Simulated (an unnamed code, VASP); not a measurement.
# CoTe: VASP beside the unnamed code

Aim: how closely do two programs agree when they are given the same cell, functional and k mesh? The cell comes out of the VASP series on this material, whose earlier steps may have relaxed, scaled or displaced it; both programs get it as it stands.

Calculated with the unnamed code; plane waves, with VASP 6.6.1 beside it; relaxation of cell and atoms at PBEsol and relaxation of cell and atoms at PBEsol with D3(BJ).

**1. Set-up**

Symmetry: P6_3/mmc, No. 194, hexagonal system. Conventional cell: a = 3.852 Å, b = 3.852 Å, c = 5.198 Å, α = 90.00°, β = 90.00°, γ = 120.00°. Nearest to Te lie 6 Co at 2.58 Å. Nearest to Co lie 6 Te at 2.58 Å and 2 Co at 2.60 Å. Farther neighbours and most contacts between anions are not listed.

As a file:

```xyz
4
Lattice="3.8519 0.0000 0.0000 -1.9260 3.3359 0.0000 0.0000 0.0000 5.1985" Properties=species:S:1:pos:R:3 pbc="T T T"
Te    1.9260    1.1120    3.8989
Te    0.0000    2.2239    1.2996
Co    0.0000    0.0000    2.5992
Co    0.0000    0.0000    0.0000
```

**2. VASP: relaxation of cell and atoms, PBEsol**

The relaxed volume is the usual yardstick between codes: its relative difference is about their pressure difference at one cell divided by the bulk modulus.

Lines of VASP's logs that name or quote its potential files are left out.

Contents of INCAR:

```
SYSTEM = CoTe
PREC = Accurate
ENCUT = 450
EDIFF = 1E-06
NELM = 100
ISMEAR = 1
SIGMA = 0.15
LREAL = .FALSE.
ALGO = Normal
GGA = PS
NBANDS = 23
ISPIN = 2
MAGMOM = 0 0 2 -2
LMAXMIX = 4
LORBIT = 11
LWAVE = .FALSE.
LCHARG = .FALSE.
KPAR = 4
IBRION = 2
NSW = 50
ISIF = 3
EDIFFG = -0.004
```

Contents of POSCAR:

```
CoTe
1.0
    3.8519281290      0.0000000000      0.0000000000
   -1.9259640646      3.3358676133      0.0000000000
    0.0000000000      0.0000000000      5.1984710027
Te Co
2 2
Direct
    0.6666666667      0.3333333333      0.7500000000
    0.3333333333      0.6666666667      0.2500000000
    0.0000000000      0.0000000000      0.5000000000
    0.0000000000      0.0000000000      0.0000000000
```

Contents of KPOINTS:

```
Automatic mesh
0
Gamma
10 10 8
0 0 0
```

Potentials, in the order of the species: Te and Co (PBE family, release 64).

Launch:

```bash
> mpirun -np 4 vasp_std
```

Numbers of over 12 decimals in the logs are rounded to 6 here.

The program printed:

```text
[banner, memory and clock lines left out]
running    4 mpi-ranks, on    1 nodes
 distrk:  each k-point on    1 cores,    4 groups
 distr:  one band on    1 cores,    1 groups

 POSCAR found type information on POSCAR TeCo
 POSCAR found :  2 types and       4 ions
|                                                                             |
|               ----> ADVICE to this user running VASP <----                  |
|                                                                             |
|     You enforced a specific xc type in the INCAR file but a different       |
|     [... a line on the potential file left out ...]
|     I HOPE YOU KNOW WHAT YOU ARE DOING!                                     |
|                                                                             |

 LDA part: xc-table for (Slater+PW92), standard interpolation
 POSCAR, INCAR and KPOINTS ok, starting setup
 FFT: planning ... GRIDC
 FFT: planning ... GRID_SOFT
 FFT: planning ... GRID
 WAVECAR not read
 entering main loop
       N       E                     dE             d eps       ncg     rms          rms(c)
DAV:   1     0.172741769680E+03    0.17274E+03   -0.11202E+04  6440   0.118E+03
DAV:   2    -0.128987010492E+02   -0.18564E+03   -0.17526E+03  6531   0.271E+02
DAV:   3    -0.234649506690E+02   -0.10566E+02   -0.10165E+02  8194   0.779E+01
DAV:   4    -0.237715664134E+02   -0.30662E+00   -0.30624E+00  7967   0.126E+01
DAV:   5    -0.237812240223E+02   -0.96576E-02   -0.96566E-02  9024   0.224E+00    0.173E+01
DAV:   6    -0.260159843914E+02   -0.22348E+01   -0.19419E+01  6999   0.696E+01    0.162E+01
DAV:   7    -0.230441744012E+02    0.29718E+01   -0.11635E+01  7497   0.597E+01    0.586E+00
DAV:   8    -0.230409451892E+02    0.32292E-02   -0.10671E+00  9044   0.922E+00    0.251E+00
DAV:   9    -0.230318111490E+02    0.91340E-02   -0.12607E-01  8480   0.449E+00    0.123E+00
DAV:  10    -0.230321493555E+02   -0.33821E-03   -0.59433E-03  7556   0.656E-01    0.945E-01
DAV:  11    -0.230318461889E+02    0.30317E-03   -0.74164E-03  9782   0.113E+00    0.232E-01
DAV:  12    -0.230318509922E+02   -0.48033E-05   -0.12143E-03 10031   0.456E-01    0.572E-02
DAV:  13    -0.230318581971E+02   -0.72050E-05   -0.85554E-05  9229   0.939E-02    0.511E-02
DAV:  14    -0.230318497429E+02    0.84542E-05   -0.65475E-06  7342   0.305E-02    0.240E-02
DAV:  15    -0.230318488201E+02    0.92277E-06   -0.34974E-06  6116   0.231E-02
   1 F= -.23031849E+02 E0= -.23031980E+02  d E =-.230318E+02  mag=     0.0000
[...]
2 F= -.23031837E+02 E0= -.23031967E+02  d E =0.113565E-04  mag=     0.0000
[...]
3 F= -.23031846E+02 E0= -.23031977E+02  d E =0.257104E-05  mag=    -0.0000
[...]
4 F= -.23031848E+02 E0= -.23031980E+02  d E =0.362565E-06  mag=    -0.0000
[...]
5 F= -.23031849E+02 E0= -.23031981E+02  d E =-.146540E-06  mag=    -0.0000
[...]
6 F= -.23031849E+02 E0= -.23031980E+02  d E =-.427447E-06  mag=    -0.0000
[...]
7 F= -.23031849E+02 E0= -.23031981E+02  d E =-.201439E-06  mag=     0.0000
 curvature:  -0.00 expect dE=-0.252E-07 dE for cont linesearch -0.176E-07
 ZBRENT: bisectioning
 opt :   0.0380  next Energy=   -23.031849 (dE=-0.343E-06)
 bond charge predicted
       N       E                     dE             d eps       ncg     rms          rms(c)
DAV:   1    -0.230318490308E+02    0.94210E-08   -0.15415E-08  3311   0.175E-03    0.572E-04
DAV:   2    -0.230318490518E+02   -0.20907E-07   -0.45123E-08  3283   0.384E-03
   8 F= -.23031849E+02 E0= -.23031980E+02  d E =-.231639E-06  mag=    -0.0000
 curvature:  -0.01 expect dE=-0.821E-08 dE for cont linesearch -0.661E-09
 trial: gam= 0.04875 g(F)=  0.688E-48 g(S)=  0.121E-05 ort = 0.850E-06 (trialstep = 0.808E+00)
 search vector abs. value=  0.131E-05
 reached required accuracy - stopping structural energy minimisation
```

Parts of OUTCAR (step 2):

```text
ion  position               nearest neighbor table
   1  0.667  0.333  0.750-   3 2.58   4 2.58   3 2.58   4 2.58   3 2.58   4 2.58   2 3.42   2 3.42
                             2 3.42   2 3.42   2 3.42   2 3.42
   2  0.333  0.667  0.250-   3 2.58   4 2.58   3 2.58   4 2.58   3 2.58   4 2.58   1 3.42   1 3.42
                             1 3.42   1 3.42   1 3.42   1 3.42
   3  0.000  0.000  0.500-   1 2.58   2 2.58   1 2.58   2 2.58   1 2.58   2 2.58   4 2.60   4 2.60

  LATTYP: Found a hexagonal cell.
 ALAT       =     3.8519281290
 C/A-ratio  =     1.3495763235

 Subroutine GETGRP returns: Found 24 space group operations
 (whereof 12 operations were pure point group operations)

The static configuration has the point symmetry D_3d.
 The point group associated with its full space group is D_6h.

 Found     70 irreducible k-points:

   k-points           NKPTS =     70   k-points in BZ     NKDIM =     70   number of bands    NBANDS=     23

   dimension x,y,z NGX =    28 NGY =   28 NGZ =   36
   dimension x,y,z NGXF=    56 NGYF=   56 NGZF=   72

   ENCUT  =  450.0 eV  33.07 Ry    5.75 a.u.   6.66  6.66  8.99*2*pi/ulx,y,z

   NELECT =      30.0000    total number of electrons

 k-points in reciprocal lattice and weights: Automatic mesh
   0.00000000  0.00000000  0.00000000       0.001
   0.10000000  0.00000000  0.00000000       0.007
   0.20000000  0.00000000  0.00000000       0.007
   0.30000000  0.00000000  0.00000000       0.007
   0.40000000  0.00000000  0.00000000       0.007
   0.50000000  0.00000000  0.00000000       0.004
   0.10000000  0.10000000  0.00000000       0.007
   0.20000000  0.10000000  0.00000000       0.015
   0.30000000  0.10000000  0.00000000       0.015
[...]
0.40000000  0.20000000  0.50000000       0.007
   0.30000000  0.30000000  0.50000000       0.007

 average (electrostatic) potential at core
       1 -84.1988       2 -84.1988       3 -76.9798       4 -76.9798

 E-fermi :  11.0447

 spin component 1
 k-point     1 :       0.0000    0.0000    0.0000
  band No.  band energies     occupation
    ...
     10       9.3348      1.00000
     11      10.1513      1.00000
     12      10.1513      1.00000
     13      10.3326      1.00000
     14      10.3326      1.00000
     15      11.6366     -0.00000
     16      12.6089     -0.00000
     17      13.2637     -0.00000
     18      13.2868     -0.00000
     19      13.2868     -0.00000
    ...

 k-point     2 :       0.1000    0.0000    0.0000
  band No.  band energies     occupation
    ...
     10       9.3725      1.00000
     11       9.8711      1.00000
     12      10.1691      1.00000
     13      10.3173      1.00000
     14      10.3340      1.00000
     15      11.5848     -0.00000
     16      12.4842     -0.00000
     17      12.7158     -0.00000
     18      13.3048     -0.00000
     19      14.3551      0.00000
    ...

 k-point     3 :       0.2000    0.0000    0.0000
  band No.  band energies     occupation
    ...
     10       9.4745      1.00000
     11       9.6296      1.00000
     12      10.0671      1.00000
     13      10.2844      1.00000
     14      10.3393      1.00000
     15      11.3851     -0.00305
     16      11.8577     -0.00000
     17      12.7713     -0.00000
     18      13.4544     -0.00000
     19      14.7160      0.00000
    ...

 k-point     4 :       0.3000    0.0000    0.0000
  band No.  band energies     occupation
    ...
     11       9.6074      1.00000
     12       9.8401      1.00000
     13      10.2464      1.00000
     14      10.3497      1.00000
     15      10.9077      1.01368
     16      11.3002     -0.01841
     17      12.5760     -0.00000
     18      13.7075     -0.00000
     19      14.5682      0.00000
     20      16.2984      0.00000
    ...

 k-point     5 :       0.4000    0.0000    0.0000
  band No.  band energies     occupation
    ...
     12       9.7199      1.00000
     13      10.1656      1.00000
     14      10.3252      1.00000
     15      10.3637      1.00000
     16      10.9710      0.86543
     17      12.4098     -0.00000
     18      13.9146     -0.00000
     19      14.5364      0.00000
     20      15.6469      0.00000
     21      15.9615      0.00000
    ...

 k-point     6 :       0.5000    0.0000    0.0000
  band No.  band energies     occupation
    ...
     12       9.7638      1.00000
     13       9.9444      1.00000
     14      10.2433      1.00000
     15      10.3712      1.00000
     16      10.8787      1.03295
     17      12.3616     -0.00000
     18      13.9907     -0.00000
     19      14.5737      0.00000
     20      15.3703      0.00000
     21      15.7763      0.00000
    ...

  Total       -0.0045231     -0.0045231      0.0077112      0.0000000     -0.0000000      0.0000000
  in kB       -0.1084870     -0.1084870      0.1849544      0.0000000     -0.0000000      0.0000000
  external PRESSURE =      -0.0106732 kB  Pullay stress =       0.0000000 kB

  energy-cutoff  :      450.00
  volume of cell :       66.80
      direct lattice vectors                 reciprocal lattice vectors
     3.851945341 -0.000000000  0.000000000     0.259609084  0.149885374  0.000000000
    -1.925972671  3.335882520  0.000000000     0.000000000  0.299770749  0.000000000
     0.000000000  0.000000000  5.198520013     0.000000000  0.000000000  0.192362441

 POSITION                                       TOTAL-FORCE (eV/Angst)
 -----------------------------------------------------------------------------------
      1.92597      1.11196      3.89889        -0.000000      0.000000      0.000000
     -0.00000      2.22392      1.29963        -0.000000     -0.000000      0.000000
      0.00000      0.00000      2.59926         0.000000      0.000000      0.000000
      0.00000      0.00000      0.00000         0.000000      0.000000      0.000000
 -----------------------------------------------------------------------------------
    total drift:                               -0.000000      0.000000      0.000000

  FREE ENERGIE OF THE ION-ELECTRON SYSTEM (eV)
  ---------------------------------------------------
  free  energy   TOTEN  =       -23.0318490518 eV

  energy  without entropy=      -23.0322433330  energy(sigma->0) =      -23.03198048

 reached required accuracy - stopping structural energy minimisation

 total charge
# of ion       s       p       d       tot
------------------------------------------
    1        1.351   1.925   0.128   3.404
    2        1.351   1.925   0.128   3.404
    3        0.402   0.459   7.545   8.406
    4        0.402   0.459   7.545   8.406
--------------------------------------------------
tot          3.505   4.768  15.347  23.620

 magnetization (x)
# of ion       s       p       d       tot
------------------------------------------
    1        0.000   0.000   0.000   0.000
    2        0.000   0.000   0.000   0.000
    3       -0.000   0.000   0.000   0.000
    4        0.000  -0.000  -0.000  -0.000
--------------------------------------------------
tot          0.000   0.000   0.000   0.000

[... 1 further part left out ...]
```

(Continued in part 2 of 2.)

[Lines on the potential files, build, host, timing and source positions are cut from VASP's logs without a mark.]

[Logs are printed without paths, hosts, clocks, repeated set-up lines and the standing remarks that a program may print on its own settings, such as how far it seeks lower states.]

[Hosts, paths, dates, database ids (printed as entryN), source tags and the programs' standing remarks are cut or masked in the printed files.]
